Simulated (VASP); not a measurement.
# Tc2N (P6_3/mmc) in VASP: a series of runs

Runs on Tc2N. Level: r2SCAN. Tasks: single point.

All numbers are computed with VASP 6.6.1; they aren't measurements. Logs are shortened: lines on timing, memory, paths and dates and some standing lists are left out, and cuts for length are marked.

### 1 The cell of the first run

It takes space group P6_3/mmc (No. 194, hexagonal). The conventional cell has a = 2.825 Å, b = 2.825 Å, c = 9.681 Å, α = 90.00°, β = 90.00°, γ = 120.00°. Tc (site symmetry 3m) has 3 N at 2.14 Å and 10 Tc at 2.64 to 2.82 Å within 2.9 Å. Within 2.9 Å of N (site symmetry -6m2) lie 6 Tc at 2.14 Å and 6 N at 2.82 Å.

### 2 Single point, r2SCAN

The input, POSCAR:

```
Tc2N
1.0
    2.8247000300      0.0000000000      0.0000000000
   -1.4123500100      2.4462619800      0.0000000000
    0.0000000000      0.0000000000      9.6807907100
Tc N
4 2
Direct
    0.3333333300      0.6666666700      0.3924528500
    0.6666666700      0.3333333300      0.6075471500
    0.6666666700      0.3333333300      0.8924528500
    0.3333333300      0.6666666700      0.1075471500
    0.3333333300      0.6666666700      0.7500000000
    0.6666666700      0.3333333300      0.2500000000
```

The input, INCAR.step1:

```
SYSTEM = Tc2N
  PREC = Accurate
  ENCUT = 520
  ISMEAR = -1
  SIGMA = 0.1
  LREAL = .FALSE.
  LASPH = .TRUE.
  NELM = 100
  NBANDS = 40
  GGA = PE
  ALGO = Normal
  EDIFF = 1E-4
  LWAVE = .TRUE.
  LCHARG = .FALSE.
```

The input, INCAR.step2:

```
SYSTEM = Tc2N
  PREC = Accurate
  ENCUT = 520
  EDIFF = 1E-6
  ISMEAR = -1
  SIGMA = 0.1
  LREAL = .FALSE.
  LASPH = .TRUE.
  NELM = 100
  ALGO = Normal
  ISIF = 2
  LWAVE = .FALSE.
  LCHARG = .FALSE.
  METAGGA = R2SCAN
  LMIXTAU = .TRUE.
  NBANDS = 40
  ISTART = 1
```

The input, KPOINTS:

```
regular mesh
0
G
  9 9 3
  0 0 0
```

Potentials or basis: VASP PAW PBE potentials, release 64 (Tc_pv, N).

Launch:

```
cat potpaw_PBE.64/Tc_pv/POTCAR potpaw_PBE.64/N/POTCAR > POTCAR
cp INCAR.step1 INCAR
mpirun -np 1 vasp_std > vasp.out
cp INCAR.step2 INCAR
mpirun -np 1 vasp_std > vasp.out
```

OUTCAR:

```text
SYSTEM = Tc2N
   PREC = Accurate
   ENCUT = 520
   EDIFF = 1E-6
   ISMEAR = -1
   LREAL = .FALSE.
   LASPH = .TRUE.
   NELM = 100
   ISIF = 2
   METAGGA = R2SCAN
   ISTART = 1

 ion  position               nearest neighbor table
   1  0.333  0.667  0.392-   6 2.14   6 2.14   6 2.14   2 2.64   2 2.64   2 2.64   4 2.76
   2  0.667  0.333  0.608-   5 2.14   5 2.14   5 2.14   1 2.64   1 2.64   1 2.64   3 2.76
   3  0.667  0.333  0.892-   5 2.14   5 2.14   5 2.14   4 2.64   4 2.64   4 2.64   2 2.76
   4  0.333  0.667  0.108-   6 2.14   6 2.14   6 2.14   3 2.64   3 2.64   3 2.64   1 2.76
   5  0.333  0.667  0.750-   2 2.14   3 2.14   2 2.14   3 2.14   2 2.14   3 2.14
   6  0.667  0.333  0.250-   1 2.14   4 2.14   1 2.14   4 2.14   1 2.14   4 2.14

  LATTYP: Found a hexagonal cell.
 ALAT       =     2.8247000300
 C/A-ratio  =     3.4271924832

  Lattice vectors:

 A1 = (   2.8247000300,   0.0000000000,   0.0000000000)
 A2 = (  -1.4123500100,   2.4462619800,   0.0000000000)
 A3 = (   0.0000000000,   0.0000000000,   9.6807907100)

Analysis of symmetry for initial positions (statically):
=====================================================================
 Subroutine PRICEL returns:
 Original cell was already a primitive cell.

 Routine SETGRP: Setting up the symmetry group for a
 hexagonal supercell.

 Subroutine GETGRP returns: Found 24 space group operations
 (whereof 12 operations were pure point group operations)
 out of a pool of 24 trial point group operations.

The static configuration has the point symmetry D_3d.
 The point group associated with its full space group is D_6h.

Analysis of symmetry for dynamics (positions and initial velocities):
=====================================================================
 Subroutine PRICEL returns:
 Original cell was already a primitive cell.

 Routine SETGRP: Setting up the symmetry group for a
 hexagonal supercell.

 Subroutine GETGRP returns: Found 24 space group operations
 (whereof 12 operations were pure point group operations)
 out of a pool of 24 trial point group operations.

The dynamic configuration has the point symmetry D_3d.
 The point group associated with its full space group is D_6h.

 Subroutine INISYM returns: Found 24 space group operations
 (whereof 12 operations are pure point group operations),
 and found     1 'primitive' translations

----------------------------------------------------------------------------------------

                                     Primitive cell

  volume of cell :      66.8938

  direct lattice vectors                    reciprocal lattice vectors
     2.824700030  0.000000000  0.000000000     0.354019892  0.204393480  0.000000000
    -1.412350010  2.446261980  0.000000000     0.000000000  0.408786961  0.000000000
     0.000000000  0.000000000  9.680790710     0.000000000  0.000000000  0.103297347

  length of vectors
     2.824700030  2.824700024  9.680790710     0.408786960  0.408786961  0.103297347

  position of ions in fractional coordinates (direct lattice)
     0.333333330  0.666666670  0.392452850
     0.666666670  0.333333330  0.607547150
     0.666666670  0.333333330  0.892452850
     0.333333330  0.666666670  0.107547150
     0.333333330  0.666666670  0.750000000
     0.666666670  0.333333330  0.250000000

  ion indices of the primitive-cell ions
   primitive index   ion index
                 1           1
                 2           2
                 3           3
                 4           4
                 5           5
                 6           6

----------------------------------------------------------------------------------------

 KPOINTS: regular mesh

Automatic generation of k-mesh.
 Grid dimensions read from file:
 generate k-points for:    9    9    3

 Generating k-lattice:

  Cartesian coordinates                     Fractional coordinates (reciprocal lattice)
     0.039335544  0.022710387  0.000000000     0.111111111  0.000000000  0.000000000
     0.000000000  0.045420773  0.000000000     0.000000000  0.111111111  0.000000000
     0.000000000  0.000000000  0.034432449     0.000000000  0.000000000  0.333333333

  Length of vectors
     0.045420773  0.045420773  0.034432449

  Shift w.r.t. Gamma in fractional coordinates (k-lattice)
     0.000000000  0.000000000  0.000000000

 Subroutine IBZKPT returns following result:
 ===========================================

 Found     24 irreducible k-points:

 Following reciprocal coordinates:
            Coordinates               Weight
  0.000000  0.000000  0.000000      1.000000
  0.111111  0.000000  0.000000      6.000000
  0.222222 -0.000000  0.000000      6.000000
  0.333333  0.000000  0.000000      6.000000
  0.444444 -0.000000  0.000000      6.000000
  0.111111  0.111111  0.000000      6.000000
[... 16 lines left out ...]
  0.333333  0.222222  0.333333     24.000000
  0.333333  0.333333  0.333333      4.000000
   k-points           NKPTS =     24   k-points in BZ     NKDIM =     24   number of bands    NBANDS=     40
   number of dos      NEDOS =    301   number of ions     NIONS =      6
   total plane-waves  NPLWV =  41472
   dimension x,y,z NGX =    24 NGY =   24 NGZ =   72
   dimension x,y,z NGXF=    48 NGYF=   48 NGZF=  144
   ions per type =               4   2
   NGX,Y,Z   is equivalent  to a cutoff of  14.13, 14.13, 12.36 a.u.
   NGXF,Y,Z  is equivalent  to a cutoff of  28.25, 28.25, 24.73 a.u.
 SYSTEM =  Tc2N
   PREC   = accura    normal or accurate (medium, high low for compatibility)
   ISTART =      1    job   : 0-new  1-cont  2-samecut
   ICHARG =      0    charge: 1-file 2-atom 10-const
   ISPIN  =      1    spin polarized calculation?
   LNONCOLLINEAR =      F non collinear calculations
   LSORBIT =      F    spin-orbit coupling
   LASPH  =      T    aspherical Exc in radial PAW
   ENCUT  =  520.0 eV  38.22 Ry    6.18 a.u.   5.25  5.25 18.00*2*pi/ulx,y,z
   NELM   =    100;   NELMIN=  2; NELMDL=  0     # of ELM steps
   EDIFF  = 0.1E-05   stopping-criterion for ELM
   LREAL  =      F    real-space projection
   EDIFFG = 0.1E-04   stopping-criterion for IOM
   NSW    =      0    number of steps for IOM
   IBRION =     -1    ionic relax: 0-MD 1-quasi-New 2-CG
   NFREE  =      0    steps in history (QN), initial steepest desc. (CG)
   ISIF   =      2    stress and relaxation
   ISYM   =      2    0-nonsym 1-usesym 2-fastsym
   POTIM  = 0.5000    time-step for ionic-motion
   TEBEG  =    0.0;   TEEND  =   0.0 temperature during run
   PSTRESS=    0.0 pullay stress
   NELECT =      62.0000    total number of electrons
   NUPDOWN=      -1.0000    fix difference up-down
   EMIN   =  10.00;   EMAX   =-10.00  energy-range for DOS
   EFERMI =   0.00;   METHOD = LEGACY
   ISMEAR =    -1;   SIGMA  =   0.10  broadening in eV -4-tet -1-fermi 0-gaus
   EFERMI_NEDOS =   21; number of points for ismear=-14 and -15
   IALGO  =     38    algorithm
   IMIX   =      4    mixing-type and parameters
     AMIX     =   0.40;   BMIX     =  1.00
     AMIX_MAG =   1.60;   BMIX_MAG =  1.00
  volume/ion in A,a.u.               =      11.15        75.24
  Fermi-wavevector in a.u.,A,eV,Ry     =   1.596161  3.016307 34.663968  2.547730
  Thomas-Fermi vector in A             =   2.693967
   LORBIT       =      0    0 simple, 1 ext, 2 COOP (PROOUT), +10 PAW based schemes
   METAGGA = R2SCAN    functional components
   LHFCALC =     F    Hartree Fock is set to
   AEXX    =    0.0000 exact exchange contribution
   IVDW    =     0    specifies the selected vdW correction
   LEPSILON=     F    determine dielectric tensor
   LRPA    =     F    only Hartree local field effects (RPA)
 non-spin polarized calculation
  energy-cutoff  :      520.00
  volume of cell :       66.89
 maximum number of plane-waves:      1813
 NGX is ok and might be reduce to    24
   NGX = 11   NGY = 11   NGZ = 35

 number of electron      61.9999996 magnetization

 Free energy of the ion-electron system (eV)
  ---------------------------------------------------
  ext. energy  EPLUGINS =         0.00000000
  ---------------------------------------------------
  free energy    TOTEN  =      -123.56001982 eV

  energy without entropy =     -123.46732075  energy(sigma->0) =     -123.51367029

 E-fermi :  13.3938     XC(G=0): -15.1061

 val. band max:       13.3807858190   @ k =   0.4444  -0.0000   0.0000
 cond. band min:      13.4319905836   @ k =   0.2222   0.1111   0.0000
 fundamental gap:      0.0512047646
 Fermi energy:        13.3937635730

 k-point     1 :       0.0000    0.0000    0.0000
  band No.  band energies     occupation
      1     -28.5943      2.00000
      2     -28.2137      2.00000
      3     -27.8090      2.00000
      4     -27.4997      2.00000
      5     -27.4997      2.00000
      6     -27.4650      2.00000
[... 32 lines left out ...]
     39      15.3177      0.00000
     40      15.3177      0.00000

 k-point     2 :       0.1111    0.0000    0.0000
  band No.  band energies     occupation
      1     -28.5600      2.00000
      2     -28.1892      2.00000
      3     -27.8556      2.00000
      4     -27.6005      2.00000
      5     -27.5509      2.00000
      6     -27.5286      2.00000
[... 32 lines left out ...]
     39      15.5745      0.00000
     40      15.6933      0.00000

 k-point     3 :       0.2222   -0.0000    0.0000
  band No.  band energies     occupation
      1     -28.4743      2.00000
      2     -28.1399      2.00000
      3     -28.0194      2.00000
      4     -27.8517      2.00000
      5     -27.6905      2.00000
      6     -27.6188      2.00000
[... 853 lines left out ...]
  band No.  band energies     occupation
      1     -28.3124      2.00000
      2     -28.2843      2.00000
      3     -28.2252      2.00000
      4     -28.1891      2.00000
      5     -27.9923      2.00000
      6     -27.9452      2.00000
[... 32 lines left out ...]
     39      16.9388      0.00000
     40      17.2268      0.00000

 k-point    24 :       0.3333    0.3333    0.3333
  band No.  band energies     occupation
      1     -28.2560      2.00000
      2     -28.2560      2.00000
      3     -28.1408      2.00000
      4     -28.1408      2.00000
      5     -28.1049      2.00000
      6     -28.0793      2.00000
[... 32 lines left out ...]
     39      17.3718      0.00000
     40      17.3719      0.00000

------------------------ aborting loop because EDIFF is reached ----------------------------------------

  FORCE on cell =-STRESS in cart. coord.  units (eV):
  Direction    XX          YY          ZZ          XY          YZ          ZX
  --------------------------------------------------------------------------------------
  -------------------------------------------------------------------------------------
  Total       -0.0956689     -0.0956689      0.1964596     -0.0000000      0.0000000      0.0000000
  in kB       -2.2913697     -2.2913697      4.7054131     -0.0000000      0.0000000      0.0000000
  external PRESSURE =       0.0408912 kB  Pullay stress =       0.0000000 kB

 VOLUME and BASIS-vectors are now :
 -----------------------------------------------------------------------------
  energy-cutoff  :      520.00
  volume of cell :       66.89
      direct lattice vectors                 reciprocal lattice vectors
     2.824700030  0.000000000  0.000000000     0.354019892  0.204393480  0.000000000
    -1.412350010  2.446261980  0.000000000     0.000000000  0.408786961  0.000000000
     0.000000000  0.000000000  9.680790710     0.000000000  0.000000000  0.103297347

 POSITION                                       TOTAL-FORCE (eV/Angst)
 -----------------------------------------------------------------------------------
     -0.00000      1.63084      3.79925         0.000000      0.000000     -0.001653
      1.41235      0.81542      5.88154        -0.000000     -0.000000      0.001653
      1.41235      0.81542      8.63965        -0.000000     -0.000000     -0.001653
     -0.00000      1.63084      1.04114        -0.000000      0.000000      0.001653
     -0.00000      1.63084      7.26059        -0.000000      0.000000      0.000000
      1.41235      0.81542      2.42020         0.000000     -0.000000      0.000000
 -----------------------------------------------------------------------------------
    total drift:                               -0.000012      0.000007     -0.000001

  FREE ENERGIE OF THE ION-ELECTRON SYSTEM (eV)
  ---------------------------------------------------
  free  energy   TOTEN  =      -123.5600198222 eV

  energy  without entropy=     -123.4673207530  energy(sigma->0) =     -123.51367029
```

Wall time 2.5 min (1 thread of Intel Xeon 6975P-C (Granite Rapids), shared host); peak memory 0.23 GiB.

What came out:

| Item | Value |
| --- | --- |
| Free energy | -123.5600 eV |
| Pressure | 0.0 GPa |
| Band gap on the k mesh | zero (bands 31 and 32 overlap by 2.69 eV) |

Caveat: the PAW data sets were made with another functional, which shifts forces and pressure a little.

(Continued in part 2 of 2.)
